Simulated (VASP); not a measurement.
# Y7S8 (a cell with a defect) in VASP: a series of runs

One crystal, Y7S8 (a cell with a defect), is run at these levels: PBE; tasks: single point.

Everything below comes from runs of VASP 6.6.1. Logs are shortened: lines on timing, memory, paths and dates and some standing lists are left out, and cuts for length are marked.

### 1 The crystal as given

The cell holds a defect, 15 atoms: a = 7.756 Å, b = 7.756 Å, c = 7.756 Å, α = 60.00°, β = 60.00°, γ = 60.00°.

### 2 Single point, PBE

File INCAR:

```
SYSTEM = Y7S8
ALGO     = Normal         ! electronic algorithm
EDIFF    = 1E-6           ! SCF threshold, eV
ENCUT    = 520            ! plane-wave cutoff, eV
GGA      = PE             ! functional
ISIF     = 2              ! what is computed and relaxed
ISMEAR   = -1             ! smearing method
LASPH    = .TRUE.         ! aspherical terms in the spheres
LCHARG   = .TRUE.         ! write CHGCAR
LELF     = .TRUE.         ! ELF
LREAL    = Auto         
LVHAR    = .TRUE.       
LWAVE    = .FALSE.        ! write WAVECAR
NBANDS   = 76             ! bands
NELM     = 100            ! most SCF steps
PREC     = Accurate       ! precision mode
SIGMA    = 0.1            ! smearing width, eV
```

File KPOINTS:

```
k-points
0
G
  2 2 2
  0 0 0
```

File POSCAR:

```
Y7S8
1.0
    0.0000000000      5.4844040000      5.4844040000
    5.4844040000      0.0000000000      5.4844040000
    5.4844040000      5.4844040000      0.0000000000
Y S
7 8
Direct
    0.2430800138      0.2568032917      0.2579540092
    0.2430877630      0.2568077589      0.7432925255
    0.2430834782      0.7421519275      0.2579361404
    0.2504063340      0.7494758774      0.7506276890
    0.7577411329      0.2568088529      0.7432828617
    0.7577368480      0.7421499219      0.2579463511
    0.7577338394      0.7421554831      0.7432938018
   -0.0015431941      0.0014314226      0.0025657300
   -0.0015326187      0.0014186592      0.4986752435
   -0.0015422824      0.4975258023      0.0025744821
    0.0004115306      0.4994805270      0.5006215808
    0.5004079751     -0.0005150058      0.0006171135
    0.5023545858      0.0014235822      0.4986761551
    0.5023606941      0.4975253464      0.0025672799
    0.5023527625      0.4975347367      0.4986739671
```

Potentials or basis: VASP PAW PBE potentials, release 64 (Y_sv, S).

Command:

```console
$ cat potpaw_PBE.64/Y_sv/POTCAR potpaw_PBE.64/S/POTCAR > POTCAR
$ mpirun -np 1 vasp_std > vasp.out
```

OUTCAR:

```text
SYSTEM = Y7S8
   EDIFF = 1E-6
   ENCUT = 520
   GGA = PE
   ISIF = 2
   ISMEAR = -1
   LASPH = .TRUE.
   LREAL = Auto
   NELM = 100
   PREC = Accurate

 ion  position               nearest neighbor table
   1  0.243  0.257  0.258-  11 2.66  13 2.74   9 2.74  10 2.74  14 2.74  12 2.82   5 3.76   3 3.76
                             2 3.76   6 3.76   4 3.88   4 3.88   6 3.99   2 3.99   3 3.99   5 3.99
   2  0.243  0.257  0.743-  11 2.66  15 2.74  10 2.74  13 2.74   8 2.74  12 2.82   1 3.76   3 3.76
                             7 3.76   5 3.76   4 3.88   4 3.88   5 3.99   7 3.99   3 3.99   1 3.99
   3  0.243  0.742  0.258-  11 2.66  14 2.74   8 2.74   9 2.74  15 2.74  12 2.82   1 3.76   6 3.76
                             2 3.76   7 3.76   4 3.88   4 3.88   7 3.99   2 3.99   6 3.99   1 3.99
   4  0.250  0.749  0.751-   9 2.76   8 2.76  14 2.76  15 2.76  13 2.76  10 2.76   3 3.88   6 3.88
                             2 3.88   5 3.88   1 3.88   7 3.88   7 3.88   1 3.88   5 3.88   2 3.88
   5  0.758  0.257  0.743-  11 2.66  15 2.74   9 2.74   8 2.74  14 2.74  12 2.82   1 3.76   6 3.76
                             7 3.76   2 3.76   4 3.88   4 3.88   2 3.99   7 3.99   6 3.99   1 3.99
   6  0.758  0.742  0.258-  11 2.66  10 2.74  15 2.74   8 2.74  13 2.74  12 2.82   5 3.76   3 3.76
                             1 3.76   7 3.76   4 3.88   4 3.88   7 3.99   1 3.99   3 3.99   5 3.99
   7  0.758  0.742  0.743-  11 2.66   9 2.74  13 2.74  14 2.74  10 2.74  12 2.82   5 3.76   6 3.76
                             2 3.76   3 3.76   4 3.88   4 3.88   3 3.99   2 3.99   6 3.99   5 3.99
   8  0.998  0.001  0.003-   3 2.74   5 2.74   6 2.74   2 2.74   4 2.76
   9  0.998  0.001  0.499-   7 2.74   1 2.74   5 2.74   3 2.74   4 2.76
  10  0.998  0.498  0.003-   6 2.74   2 2.74   1 2.74   7 2.74   4 2.76
  11  0.000  0.499  0.501-   5 2.66   3 2.66   1 2.66   2 2.66   7 2.66   6 2.66
  12  0.500  0.999  0.001-   2 2.82   7 2.82   1 2.82   5 2.82   3 2.82   6 2.82
  13  0.502  0.001  0.499-   7 2.74   1 2.74   2 2.74   6 2.74   4 2.76
  14  0.502  0.498  0.003-   3 2.74   5 2.74   7 2.74   1 2.74   4 2.76
  15  0.502  0.498  0.499-   2 2.74   5 2.74   6 2.74   3 2.74   4 2.76

  LATTYP: Found a face centered cubic cell.
 ALAT       =    10.9688080000

  Lattice vectors:

 A1 = (   0.0000000000,   5.4844040000,   5.4844040000)
 A2 = (   5.4844040000,   0.0000000000,   5.4844040000)
 A3 = (   5.4844040000,   5.4844040000,   0.0000000000)

Analysis of symmetry for initial positions (statically):
=====================================================================
 Subroutine PRICEL returns:
 Original cell was already a primitive cell.

 Routine SETGRP: Setting up the symmetry group for a
 face centered cubic supercell.

 Subroutine GETGRP returns: Found  2 space group operations
[... 148 lines left out ...]
  Fermi-wavevector in a.u.,A,eV,Ry     =   1.184601  2.238571 19.092774  1.403279
  Thomas-Fermi vector in A             =   2.320812
   LORBIT       =      0    0 simple, 1 ext, 2 COOP (PROOUT), +10 PAW based schemes
   GGA     = PE    functional components
   LHFCALC =     F    Hartree Fock is set to
   AEXX    =    0.0000 exact exchange contribution
   IVDW    =     0    specifies the selected vdW correction
   LEPSILON=     F    determine dielectric tensor
   LRPA    =     F    only Hartree local field effects (RPA)
 non-spin polarized calculation
  energy-cutoff  :      520.00
  volume of cell :      329.93
 maximum number of plane-waves:      8904
 NGX is ok and might be reduce to    60
   NGX = 29   NGY = 29   NGZ = 29

 number of electron     125.0000000 magnetization

 Free energy of the ion-electron system (eV)
  ---------------------------------------------------
  ext. energy  EPLUGINS =         0.00000000
  ---------------------------------------------------
  free energy    TOTEN  =      -109.05124309 eV

  energy without entropy =     -108.84503969  energy(sigma->0) =     -108.94814139

 E-fermi :   5.9197     XC(G=0): -10.0742

 val. band max:        5.7760583175   @ k =   0.0000   0.0000   0.5000
 cond. band min:       6.0875382445   @ k =   0.0000   0.0000   0.5000
 fundamental gap:      0.3114799270
 Fermi energy:         5.9197490400

 k-point     1 :       0.0000    0.0000    0.0000
  band No.  band energies     occupation
      1     -37.4089      2.00000
      2     -37.3873      2.00000
      3     -37.3873      2.00000
      4     -37.3873      2.00000
      5     -37.3776      2.00000
      6     -37.3776      2.00000
[... 451 lines left out ...]
     73       7.9565      0.00000
     74       8.1077      0.00000
 [bands above 74 left out]

------------------------ aborting loop because EDIFF is reached ----------------------------------------

  FORCE on cell =-STRESS in cart. coord.  units (eV):
  Direction    XX          YY          ZZ          XY          YZ          ZX
  --------------------------------------------------------------------------------------
  -------------------------------------------------------------------------------------
  Total        3.6770019      3.6770019      3.6763771      0.0002960     -0.0000116     -0.0000125
  in kB       17.8560799     17.8560799     17.8530459      0.0014372     -0.0000566     -0.0000606
  external PRESSURE =      17.8550686 kB  Pullay stress =       0.0000000 kB

 VOLUME and BASIS-vectors are now :
 -----------------------------------------------------------------------------
  energy-cutoff  :      520.00
  volume of cell :      329.93
      direct lattice vectors                 reciprocal lattice vectors
     0.000000000  5.484404000  5.484404000    -0.091167609  0.091167609  0.091167609
     5.484404000  0.000000000  5.484404000     0.091167609 -0.091167609  0.091167609
     5.484404000  5.484404000  0.000000000     0.091167609  0.091167609 -0.091167609

 POSITION                                       TOTAL-FORCE (eV/Angst)
 -----------------------------------------------------------------------------------
      2.82314      2.74787      2.74156         0.000429      0.000336      0.000013
      5.48495      5.40971      2.74163         0.000373      0.000479     -0.000375
      5.48489      2.74779      5.40343         0.000572      0.000572      0.000281
      8.22717      5.49007      5.48376         0.000325      0.000325     -0.000058
      5.48491      8.23222      5.56420         0.000443      0.000443     -0.000923
      5.48493      5.57042      8.22599         0.000336      0.000429      0.000013
      8.14680      8.23224      8.22600         0.000479      0.000373     -0.000375
      0.02192      5.49001      5.48379         0.000861      0.000095      0.000306
      2.74272      8.21094      5.48378         0.000020     -0.000711      0.000287
      2.74275      5.49007      8.20458        -0.000005     -0.000005     -0.000671
      5.48496      2.74787      2.74161        -0.001801     -0.001801      0.000433
      5.48496      2.74782      8.22602        -0.001552     -0.001552      0.000381
      2.74275      5.49006      2.76292         0.000136      0.000136      0.000095
      2.74271      2.76923      5.48378         0.000095      0.000861      0.000306
      5.46361      5.49003      5.48379        -0.000711      0.000020      0.000287
 -----------------------------------------------------------------------------------
    total drift:                                0.003266     -0.013006      0.001526

  FREE ENERGIE OF THE ION-ELECTRON SYSTEM (eV)
  ---------------------------------------------------
  free  energy   TOTEN  =      -109.0512430914 eV

  energy  without entropy=     -108.8450396891  energy(sigma->0) =     -108.94814139
```

OSZICAR:

```text
N       E                     dE             d eps       ncg     rms          rms(c)
DAV:   1     0.843597015817E+03    0.84360E+03   -0.59262E+04   912   0.155E+03
DAV:   2    -0.266710090464E+02   -0.87027E+03   -0.83670E+03  1076   0.386E+02
DAV:   3    -0.106342234690E+03   -0.79671E+02   -0.78725E+02  1172   0.873E+01
DAV:   4    -0.115294162351E+03   -0.89519E+01   -0.89374E+01  1624   0.226E+01
DAV:   5    -0.115663053315E+03   -0.36889E+00   -0.36880E+00  1232   0.517E+00    0.724E+01
DAV:   6    -0.109356561793E+03    0.63065E+01   -0.17122E+01  1068   0.108E+01    0.529E+01
DAV:   7    -0.109407603640E+03   -0.51042E-01   -0.11436E+01  1136   0.860E+00    0.119E+01
DAV:   8    -0.109075999277E+03    0.33160E+00   -0.47511E+00   980   0.548E+00    0.275E+00
DAV:   9    -0.109051788908E+03    0.24210E-01   -0.33615E-01  1144   0.153E+00    0.787E-01
DAV:  10    -0.109051282378E+03    0.50653E-03   -0.20873E-02  1264   0.480E-01    0.685E-01
DAV:  11    -0.109051278241E+03    0.41367E-05   -0.45887E-03  1160   0.233E-01    0.329E-01
DAV:  12    -0.109051212179E+03    0.66062E-04   -0.76012E-04  1104   0.906E-02    0.552E-02
DAV:  13    -0.109051236124E+03   -0.23945E-04   -0.78487E-05  1272   0.308E-02    0.286E-02
DAV:  14    -0.109051239977E+03   -0.38529E-05   -0.12396E-05  1032   0.104E-02    0.221E-02
DAV:  15    -0.109051242401E+03   -0.24241E-05   -0.50397E-06   840   0.751E-03    0.556E-03
DAV:  16    -0.109051243091E+03   -0.69020E-06   -0.35436E-07   648   0.215E-03
   1 F= -.10905124E+03 E0= -.10894814E+03  d E =-.206203E+00
```

stdout:

```text
POSCAR found type information on POSCAR Y S
 POSCAR found :  2 types and      15 ions
 scaLAPACK will be used
 LDA part: xc-table for (Slater+PW92), standard interpolation
 POSCAR, INCAR and KPOINTS ok, starting setup
 FFT: planning ... GRIDC
 FFT: planning ... GRID_SOFT
 FFT: planning ... GRID
 WAVECAR not read
 entering main loop
```

It took 4.3 min on 1 thread of Intel Xeon 6975P-C (Granite Rapids), shared host; peak memory 0.53 GiB.

What came out:

| Item | Value |
| --- | --- |
| Free energy | -109.0512 eV |
| Pressure | 1.8 GPa |
| Band gap on the k mesh | none (metal or under the smearing width) |

Forces on the atoms (eV/Å):
```
Y    0.000  0.000  0.000
Y    0.000  0.000  0.000
Y    0.001  0.001  0.000
Y    0.000  0.000  0.000
Y    0.000  0.000 -0.001
Y    0.000  0.000  0.000
Y    0.000  0.000  0.000
S    0.001  0.000  0.000
S    0.000 -0.001  0.000
S    0.000  0.000 -0.001
S   -0.002 -0.002  0.000
S   -0.002 -0.002  0.000
S    0.000  0.000  0.000
S    0.000  0.001  0.000
S   -0.001  0.000  0.000
```

Caveat: the k mesh is coarse (spacing up to 0.50 Å⁻¹), so the values aren't converged.

### 3 Single point, PBE

File INCAR:

```
  PREC = Accurate
  ENCUT = 520
  EDIFF = 1E-7
  ISMEAR = -1
  SIGMA = 0.1
  LREAL = Auto
  LASPH = True
  NELM = 80
  ALGO = Normal
  ISIF = 2
  LWAVE = False
  LCHARG = False
  GGA = PE
  NBANDS = 76
```

File KPOINTS:

```
Automatic mesh
0
Gamma
  2 2 2
```

File POSCAR:

```
Y7S8
1.0
    0.0000000000      5.4844040000      5.4844040000
    5.4844040000      0.0000000000      5.4844040000
    5.4844040000      5.4844040000      0.0000000000
Y S
7 8
Direct
    0.1272144612      0.2593258082      0.2603804351
    0.2580893931      0.2563973223      0.7327489915
    0.2580894843      0.7316953674      0.2574503994
    0.2754077745      0.7478828146      0.7489376239
    0.7491001757      0.2368257335      0.7728557196
    0.7491001757      0.7718025514      0.2378789017
    0.7236461792      0.7482588810      0.7493129609
    0.0102833416      0.0041845933      0.0052377615
   -0.0047057073     -0.0434574112      0.5388955664
   -0.0047060720      0.5378407572     -0.0424024197
   -0.0084549752      0.4945694190      0.4956229519
    0.4798028190      0.0079956728      0.0090490234
    0.4966082003      0.0202094886      0.4799759463
    0.4966085649      0.4789216841      0.0212635685
    0.5254352159      0.4910994887      0.4921524745
```

Potentials or basis: VASP PAW PBE potentials, release 64 (Y_sv, S).

Command:

```console
$ cat potpaw_PBE.64/Y_sv/POTCAR potpaw_PBE.64/S/POTCAR > POTCAR
$ mpirun -np 1 vasp_std > vasp.out
```

It took 5.6 min on 1 thread of Intel Xeon 6975P-C (Granite Rapids), shared host; peak memory 0.53 GiB.

Results (log left out):

```
Free energy            : -107.5684 eV
Pressure               : 3.0 GPa
Largest force          : 2.083 eV/Å
Band gap on the k mesh : none (metal or under the smearing width)
```

Forces in eV/Å, atoms in the order of the input:
```
Y   -0.494  1.431  1.431
Y    0.065 -0.093 -0.049
Y    0.065 -0.049 -0.093
Y    0.022 -0.194 -0.194
Y   -0.093 -0.146  0.038
Y   -0.093  0.038 -0.146
Y    0.024 -0.047 -0.047
S   -0.118 -0.109 -0.109
S    0.136 -0.395  0.047
S    0.136  0.047 -0.395
S    0.230  0.012  0.012
S   -0.031 -0.054 -0.054
S   -0.005 -0.121 -0.151
S   -0.005 -0.151 -0.121
S    0.161 -0.169 -0.169
```

Stress tensor (GPa, compression positive):
```
 0.47  0.08  0.08
 0.08  4.25 -1.44
 0.08 -1.44  4.25
```

Levels at points of the mesh, in eV from the Fermi level:
```tsv
k point	band 59	band 60	band 61	band 62	band 63	band 64	band 65	band 66
(0.00, 0.00, 0.00)	-2.94	-2.85	-1.59	-1.47	-1.33	0.26	0.62	0.86
(0.50, 0.00, 0.00)	-3.22	-3.13	-0.28	-0.12	-0.10	0.09	0.18	0.22
(0.00, 0.50, 0.00)	-3.21	-2.99	-0.50	-0.27	-0.06	0.03	0.32	0.37
(0.50, 0.50, 0.50)	-3.22	-3.14	-0.27	-0.13	0.05	0.06	0.15	0.21
(0.50, 0.50, 0.00)	-3.34	-3.09	-1.08	-0.57	0.75	0.78	0.97	1.09
(0.00, 0.50, 0.50)	-3.49	-3.27	-1.19	0.26	0.75	0.76	0.96	1.18
```

Caveat: the k mesh is coarse (spacing up to 0.50 Å⁻¹), so the values aren't converged.

### 4 Single point, PBE

File INCAR:

```
  PREC = Accurate
  ENCUT = 520
  EDIFF = 1E-6
  ISMEAR = -1
  SIGMA = 0.1
  LREAL = Auto
  LASPH = T
  NELM = 60
  ALGO = Normal
  ISIF = 2
  LWAVE = F
  LCHARG = T
  GGA = PE
  LELF = T
  LVHAR = T
  NBANDS = 76
```

KPOINTS is that of step 3.

File POSCAR:

```
Y7S8
1.0
    0.0000000000      5.4844040000      5.4844040000
    5.4844040000      0.0000000000      5.4844040000
    5.4844040000      5.4844040000      0.0000000000
Y S
7 8
Direct
   -0.0312041199      0.2813264668      0.2822941198
    0.2589623230      0.2518864402      0.7313981610
    0.2589627788      0.7304327872      0.2528512670
    0.2858198448      0.7472129150      0.7481796563
    0.7413821082      0.2335615684      0.7848840093
    0.7413814701      0.7839195471      0.2345267599
    0.7199950077      0.7472134620      0.7481798387
    0.0068762257      0.0094427763      0.0104078766
    0.0089086253     -0.0693848411      0.5527764731
    0.0089079871      0.5518092759     -0.0684170969
   -0.0071190051      0.4841985565      0.4851632921
    0.4744824597      0.0094432321      0.0104079678
    0.5002882720      0.0211315578      0.4795007808
    0.5002887278      0.4785343129      0.0220974786
    0.5389663125      0.4841984653      0.4851639303
```

Command:

```console
$ cat potpaw_PBE.64/Y_sv/POTCAR potpaw_PBE.64/S/POTCAR > POTCAR
$ mpirun -np 1 vasp_std > vasp.out
```

Run time: 3.9 min. Hardware: 1 thread of Intel Xeon 6975P-C (Granite Rapids), shared host; peak memory 0.51 GiB.

Results (log left out):

| Item | Value |
| --- | --- |
| Free energy | -105.8982 eV |
| Pressure | 4.8 GPa |
| Largest force | 0.026 eV/Å |
| Band gap on the k mesh | none (metal or under the smearing width) |

Forces in eV/Å, atoms in the order of the input:
```
Y   -0.021  0.000  0.000
Y   -0.001  0.011 -0.011
Y   -0.001 -0.011  0.011
Y   -0.001  0.019  0.019
Y    0.009 -0.004  0.004
Y    0.009  0.004 -0.004
Y   -0.001 -0.019 -0.019
S    0.001  0.007  0.007
S    0.003 -0.004  0.004
S    0.003  0.004 -0.004
S    0.008  0.006  0.006
S    0.001 -0.007 -0.007
S   -0.009  0.016 -0.016
S   -0.009 -0.016  0.016
S    0.008 -0.006 -0.006
```

Stress tensor (GPa, compression positive):
```
-1.02  0.00  0.00
 0.00  7.65 -4.05
 0.00 -4.05  7.65
```

Levels at points of the mesh, in eV from the Fermi level:
```
           k point  band 60  band 61  band 62  band 63  band 64  band 65
(0.00, 0.00, 0.00)    -2.41    -1.30    -1.23    -1.13    -0.05     0.41
(0.50, 0.00, 0.00)    -2.50    -0.49    -0.16     0.01     0.19     0.26
(0.00, 0.50, 0.00)    -3.24    -0.72    -0.25    -0.06     0.02     0.33
(0.50, 0.50, 0.00)    -3.12    -0.96    -0.61     0.43     0.67     0.77
(0.00, 0.50, 0.50)    -2.60    -1.09     0.14     0.52     0.65     0.85
```

Caveat: the k mesh is coarse (spacing up to 0.50 Å⁻¹), so the values aren't converged.

### 5 Overview

| cell | gap on the mesh (eV) | pressure (GPa) | largest force (eV/Å) |
| --- | --- | --- | --- |
| F-43m, 22.0 Å³/atom | none | 1.8 | - |
| Cm, 22.0 Å³/atom | none | 3.0 | 2.08 |
| Imm2, 22.0 Å³/atom | none | 4.8 | 0.03 |

Alike in all rows: task single point; level PBE; potentials or basis VASP PAW PBE potentials, release 64 (Y_sv, S); no spin polarisation; k mesh 2 × 2 × 2; cutoff (eV) 520; smearing fermi-dirac 0.1 eV; the mesh is coarse, so values aren't converged.

Caveats: all runs use coarse meshes.

Total energies depend on the potentials used, so only differences within one code and one set of settings carry meaning.
